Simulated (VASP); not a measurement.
# NaSe (Fm-3m) in VASP: settings compared, part 2 of 2

VASP 6.6.1.

## 3. Single point, LDA

This run uses another cell than the first one, of 23.16 Å³/atom.

Contents of INCAR:

```
PREC = Accurate
ENCUT = 500
EDIFF = 1E-6
ISMEAR = 1
SIGMA = 0.1
LREAL = False
LASPH = True
NELM = 120
ALGO = Normal
ISIF = 2
LWAVE = False
LCHARG = False
NBANDS = 14
GGA_COMPAT = False
```

Contents of KPOINTS:

```
regular mesh
0
Gamma
  10 10 10
```

Contents of POSCAR:

```
NaSe
1.0
    0.0000000000      2.8505344712      2.8505344712
    2.8505344712      0.0000000000      2.8505344712
    2.8505344712      2.8505344712      0.0000000000
Na Se
1 1
Direct
    0.0000000000      0.0000000000      0.0000000000
    0.5000000000      0.5000000000      0.5000000000
```

Potentials or basis: VASP PAW LDA potentials, release 64 (Na_pv, Se).

The run is started by

```sh
$ cat potpaw_LDA.64/Na_pv/POTCAR potpaw_LDA.64/Se/POTCAR > POTCAR
$ mpirun -np 1 vasp_std > vasp.out
```

OUTCAR:

```text
PREC = Accurate
   ENCUT = 500
   EDIFF = 1E-6
   ISMEAR = 1
   LREAL = False
   LASPH = True
   NELM = 120
   ISIF = 2

 ion  position               nearest neighbor table
   1  0.000  0.000  0.000-
   2  0.500  0.500  0.500-

  LATTYP: Found a face centered cubic cell.
 ALAT       =     5.7010689424

  Lattice vectors:

 A1 = (   0.0000000000,   2.8505344712,   2.8505344712)
 A2 = (   2.8505344712,   0.0000000000,   2.8505344712)
 A3 = (   2.8505344712,   2.8505344712,   0.0000000000)

Analysis of symmetry for initial positions (statically):
=====================================================================
 Subroutine PRICEL returns:
 Original cell was already a primitive cell.

 Routine SETGRP: Setting up the symmetry group for a
 face centered cubic supercell.

 Subroutine GETGRP returns: Found 48 space group operations
 (whereof 48 operations were pure point group operations)
 out of a pool of 48 trial point group operations.

The static configuration has the point symmetry O_h .

Analysis of symmetry for dynamics (positions and initial velocities):
=====================================================================
 Subroutine PRICEL returns:
 Original cell was already a primitive cell.

 Routine SETGRP: Setting up the symmetry group for a
 face centered cubic supercell.

 Subroutine GETGRP returns: Found 48 space group operations
 (whereof 48 operations were pure point group operations)
 out of a pool of 48 trial point group operations.

The dynamic configuration has the point symmetry O_h .

 Subroutine INISYM returns: Found 48 space group operations
 (whereof 48 operations are pure point group operations),
 and found     1 'primitive' translations

----------------------------------------------------------------------------------------

                                     Primitive cell

  volume of cell :      46.3243

  direct lattice vectors                    reciprocal lattice vectors
     0.000000000  2.850534471  2.850534471    -0.175405702  0.175405702  0.175405702
     2.850534471  0.000000000  2.850534471     0.175405702 -0.175405702  0.175405702
     2.850534471  2.850534471  0.000000000     0.175405702  0.175405702 -0.175405702

  length of vectors
     4.031264509  4.031264509  4.031264509     0.303811588  0.303811588  0.303811588

  position of ions in fractional coordinates (direct lattice)
     0.000000000  0.000000000  0.000000000
     0.500000000  0.500000000  0.500000000

  ion indices of the primitive-cell ions
   primitive index   ion index
                 1           1
                 2           2

----------------------------------------------------------------------------------------

 KPOINTS: regular mesh

Automatic generation of k-mesh.
 Grid dimensions read from file:
 generate k-points for:   10   10   10

 Generating k-lattice:

  Cartesian coordinates                     Fractional coordinates (reciprocal lattice)
    -0.017540570  0.017540570  0.017540570     0.100000000  0.000000000  0.000000000
     0.017540570 -0.017540570  0.017540570     0.000000000  0.100000000  0.000000000
     0.017540570  0.017540570 -0.017540570     0.000000000  0.000000000  0.100000000

  Length of vectors
     0.030381159  0.030381159  0.030381159

  Shift w.r.t. Gamma in fractional coordinates (k-lattice)
     0.000000000  0.000000000  0.000000000

 Subroutine IBZKPT returns following result:
 ===========================================

 Found     47 irreducible k-points:

 Following reciprocal coordinates:
            Coordinates               Weight
  0.000000  0.000000  0.000000      1.000000
  0.100000  0.000000  0.000000      8.000000
  0.200000  0.000000  0.000000      8.000000
  0.300000  0.000000  0.000000      8.000000
  0.400000  0.000000  0.000000      8.000000
  0.500000  0.000000  0.000000      4.000000
[... 16 lines left out ...]
  0.300000  0.300000  0.000000      6.000000
  0.400000  0.300000  0.000000     24.000000
 [... further k-points ...]
   k-points           NKPTS =     47   k-points in BZ     NKDIM =     47   number of bands    NBANDS=     14
   number of dos      NEDOS =    301   number of ions     NIONS =      2
   total plane-waves  NPLWV =  27000
   dimension x,y,z NGX =    30 NGY =   30 NGZ =   30
   dimension x,y,z NGXF=    60 NGYF=   60 NGZF=   60
   ions per type =               1   1
   NGX,Y,Z   is equivalent  to a cutoff of  12.37, 12.37, 12.37 a.u.
   NGXF,Y,Z  is equivalent  to a cutoff of  24.74, 24.74, 24.74 a.u.
 SYSTEM =  unknown system
   PREC   = accura    normal or accurate (medium, high low for compatibility)
   ISTART =      0    job   : 0-new  1-cont  2-samecut
   ICHARG =      2    charge: 1-file 2-atom 10-const
   ISPIN  =      1    spin polarized calculation?
   LNONCOLLINEAR =      F non collinear calculations
   LSORBIT =      F    spin-orbit coupling
   LASPH  =      T    aspherical Exc in radial PAW
   ENCUT  =  500.0 eV  36.75 Ry    6.06 a.u.   7.35  7.35  7.35*2*pi/ulx,y,z
   NELM   =    120;   NELMIN=  2; NELMDL= -5     # of ELM steps
   EDIFF  = 0.1E-05   stopping-criterion for ELM
   LREAL  =      F    real-space projection
   EDIFFG = 0.1E-04   stopping-criterion for IOM
   NSW    =      0    number of steps for IOM
   IBRION =     -1    ionic relax: 0-MD 1-quasi-New 2-CG
   NFREE  =      0    steps in history (QN), initial steepest desc. (CG)
   ISIF   =      2    stress and relaxation
   ISYM   =      2    0-nonsym 1-usesym 2-fastsym
   POTIM  = 0.5000    time-step for ionic-motion
   TEBEG  =    0.0;   TEEND  =   0.0 temperature during run
   PSTRESS=    0.0 pullay stress
   NELECT =      13.0000    total number of electrons
   NUPDOWN=      -1.0000    fix difference up-down
   EMIN   =  10.00;   EMAX   =-10.00  energy-range for DOS
   EFERMI =   0.00;   METHOD = LEGACY
   ISMEAR =     1;   SIGMA  =   0.10  broadening in eV -4-tet -1-fermi 0-gaus
   EFERMI_NEDOS =   21; number of points for ismear=-14 and -15
   IALGO  =     38    algorithm
   IMIX   =      4    mixing-type and parameters
     AMIX     =   0.40;   BMIX     =  1.00
     AMIX_MAG =   1.60;   BMIX_MAG =  1.00
  volume/ion in A,a.u.               =      23.16       156.31
  Fermi-wavevector in a.u.,A,eV,Ry     =   1.071815  2.025436 15.630189  1.148786
  Thomas-Fermi vector in A             =   2.207566
   LORBIT       =      0    0 simple, 1 ext, 2 COOP (PROOUT), +10 PAW based schemes
   GGA     = CA    functional components
   LHFCALC =     F    Hartree Fock is set to
   AEXX    =    0.0000 exact exchange contribution
   IVDW    =     0    specifies the selected vdW correction
   LEPSILON=     F    determine dielectric tensor
   LRPA    =     F    only Hartree local field effects (RPA)
 non-spin polarized calculation
 Methfessel and Paxton  Order N= 1 SIGMA  =   0.10
  energy-cutoff  :      500.00
  volume of cell :       46.32
 maximum number of plane-waves:      1243
 NGX is ok and might be reduce to    30
   NGX = 15   NGY = 15   NGZ = 15

 number of electron      12.9999997 magnetization

 Free energy of the ion-electron system (eV)
  ---------------------------------------------------
  ext. energy  EPLUGINS =         0.00000000
  ---------------------------------------------------
  free energy    TOTEN  =        -6.38410500 eV

  energy without entropy =       -6.38438908  energy(sigma->0) =       -6.38419969

 E-fermi :   0.7854     XC(G=0):  -9.0952

 val. band max:        0.7547702817   @ k =   0.4000   0.1000   0.0000
 cond. band min:       0.8148864725   @ k =   0.5000   0.1000   0.0000
 fundamental gap:      0.0601161908
 Fermi energy:         0.7853766392

 k-point     1 :       0.0000    0.0000    0.0000
  band No.  band energies     occupation
      1     -21.1850      2.00000
      2     -21.1850      2.00000
      3     -21.1850      2.00000
      4     -10.9995      2.00000
      5       1.3823     -0.00000
      6       1.3823     -0.00000
      7       1.3823     -0.00000
      8       5.1124      0.00000
      9       9.6331      0.00000
     10       9.6331      0.00000
     11       9.6331      0.00000
     12      12.1754      0.00000
     13      12.1754      0.00000
     14      12.6593      0.00000
[... 375 lines left out ...]
 k-point    24 :       0.4000    0.3000    0.0000
  band No.  band energies     occupation
      1     -21.2043      2.00000
      2     -21.1924      2.00000
      3     -21.1916      2.00000
      4     -10.3512      2.00000
      5      -1.2329      2.00000
      6       0.2889      2.00000
      7       0.4565      2.00003
      8       6.8548      0.00000
      9       7.2099      0.00000
     10      10.4628      0.00000
     11      12.2652      0.00000
     12      13.3067      0.00000
     13      14.6026      0.00000
     14      17.7071      0.00000

 [... further k-points ...]
[... 5 lines left out ...]
  --------------------------------------------------------------------------------------
  -------------------------------------------------------------------------------------
  Total        0.0111600      0.0111600      0.0111600     -0.0000000     -0.0000000      0.0000000
  in kB        0.3859807      0.3859807      0.3859807     -0.0000000     -0.0000000      0.0000000
  external PRESSURE =       0.3859807 kB  Pullay stress =       0.0000000 kB

 VOLUME and BASIS-vectors are now :
 -----------------------------------------------------------------------------
  energy-cutoff  :      500.00
  volume of cell :       46.32
      direct lattice vectors                 reciprocal lattice vectors
     0.000000000  2.850534471  2.850534471    -0.175405702  0.175405702  0.175405702
     2.850534471  0.000000000  2.850534471     0.175405702 -0.175405702  0.175405702
     2.850534471  2.850534471  0.000000000     0.175405702  0.175405702 -0.175405702

 POSITION                                       TOTAL-FORCE (eV/Angst)
 -----------------------------------------------------------------------------------
      0.00000      0.00000      0.00000        -0.000000      0.000000     -0.000000
      2.85053      2.85053      2.85053         0.000000      0.000000      0.000000
 -----------------------------------------------------------------------------------
    total drift:                               -0.000000      0.000000      0.000000

  FREE ENERGIE OF THE ION-ELECTRON SYSTEM (eV)
  ---------------------------------------------------
  free  energy   TOTEN  =        -6.3841049960 eV

  energy  without entropy=       -6.3843890839  energy(sigma->0) =       -6.38419969
```

OSZICAR:

```text
N       E                     dE             d eps       ncg     rms          rms(c)
DAV:   1     0.788223715185E+02    0.78822E+02   -0.60836E+03  1322   0.838E+02
DAV:   2    -0.143862752591E+01   -0.80261E+02   -0.76718E+02  1406   0.239E+02
DAV:   3    -0.635597441289E+01   -0.49173E+01   -0.48465E+01  1736   0.543E+01
DAV:   4    -0.642164778364E+01   -0.65673E-01   -0.65624E-01  1448   0.673E+00
DAV:   5    -0.642240754873E+01   -0.75977E-03   -0.75975E-03  1700   0.742E-01    0.137E+00
DAV:   6    -0.639265518382E+01    0.29752E-01   -0.21326E-02  1684   0.117E+00    0.851E-01
DAV:   7    -0.638452851130E+01    0.81267E-02   -0.17647E-02  1856   0.919E-01    0.252E-01
DAV:   8    -0.638411903364E+01    0.40948E-03   -0.13385E-03  1550   0.311E-01    0.553E-02
DAV:   9    -0.638410649869E+01    0.12535E-04   -0.75279E-05  1688   0.109E-01    0.196E-02
DAV:  10    -0.638410509480E+01    0.14039E-05   -0.53413E-06  1634   0.174E-02    0.164E-03
DAV:  11    -0.638410499600E+01    0.98799E-07   -0.82961E-07   970   0.117E-02
   1 F= -.63841050E+01 E0= -.63841997E+01  d E =0.284088E-03
```

stdout:

```text
POSCAR found type information on POSCAR NaSe
 POSCAR found :  2 types and       2 ions
 scaLAPACK will be used
 LDA part: xc-table for (Slater(with rela. corr.)+CA(PZ))
 , standard interpolation
 POSCAR, INCAR and KPOINTS ok, starting setup
 FFT: planning ... GRIDC
 FFT: planning ... GRID_SOFT
 FFT: planning ... GRID
 WAVECAR not read
 entering main loop
```

Wall time 23 s (1 thread of Intel Xeon 8259CL, shared host); peak memory 0.16 GiB.

Results:

```
Free energy            : -6.3841 eV
Pressure               : 0.0 GPa
Band gap on the k mesh : zero (an odd number of electrons rules out a gap without spin polarisation)
```

Caveat: an odd number of electrons without spin polarisation forces a metal; a magnetic or distorted state may lie lower.

The gap in the log of VASP goes by the Fermi energy; the results here count the filled bands.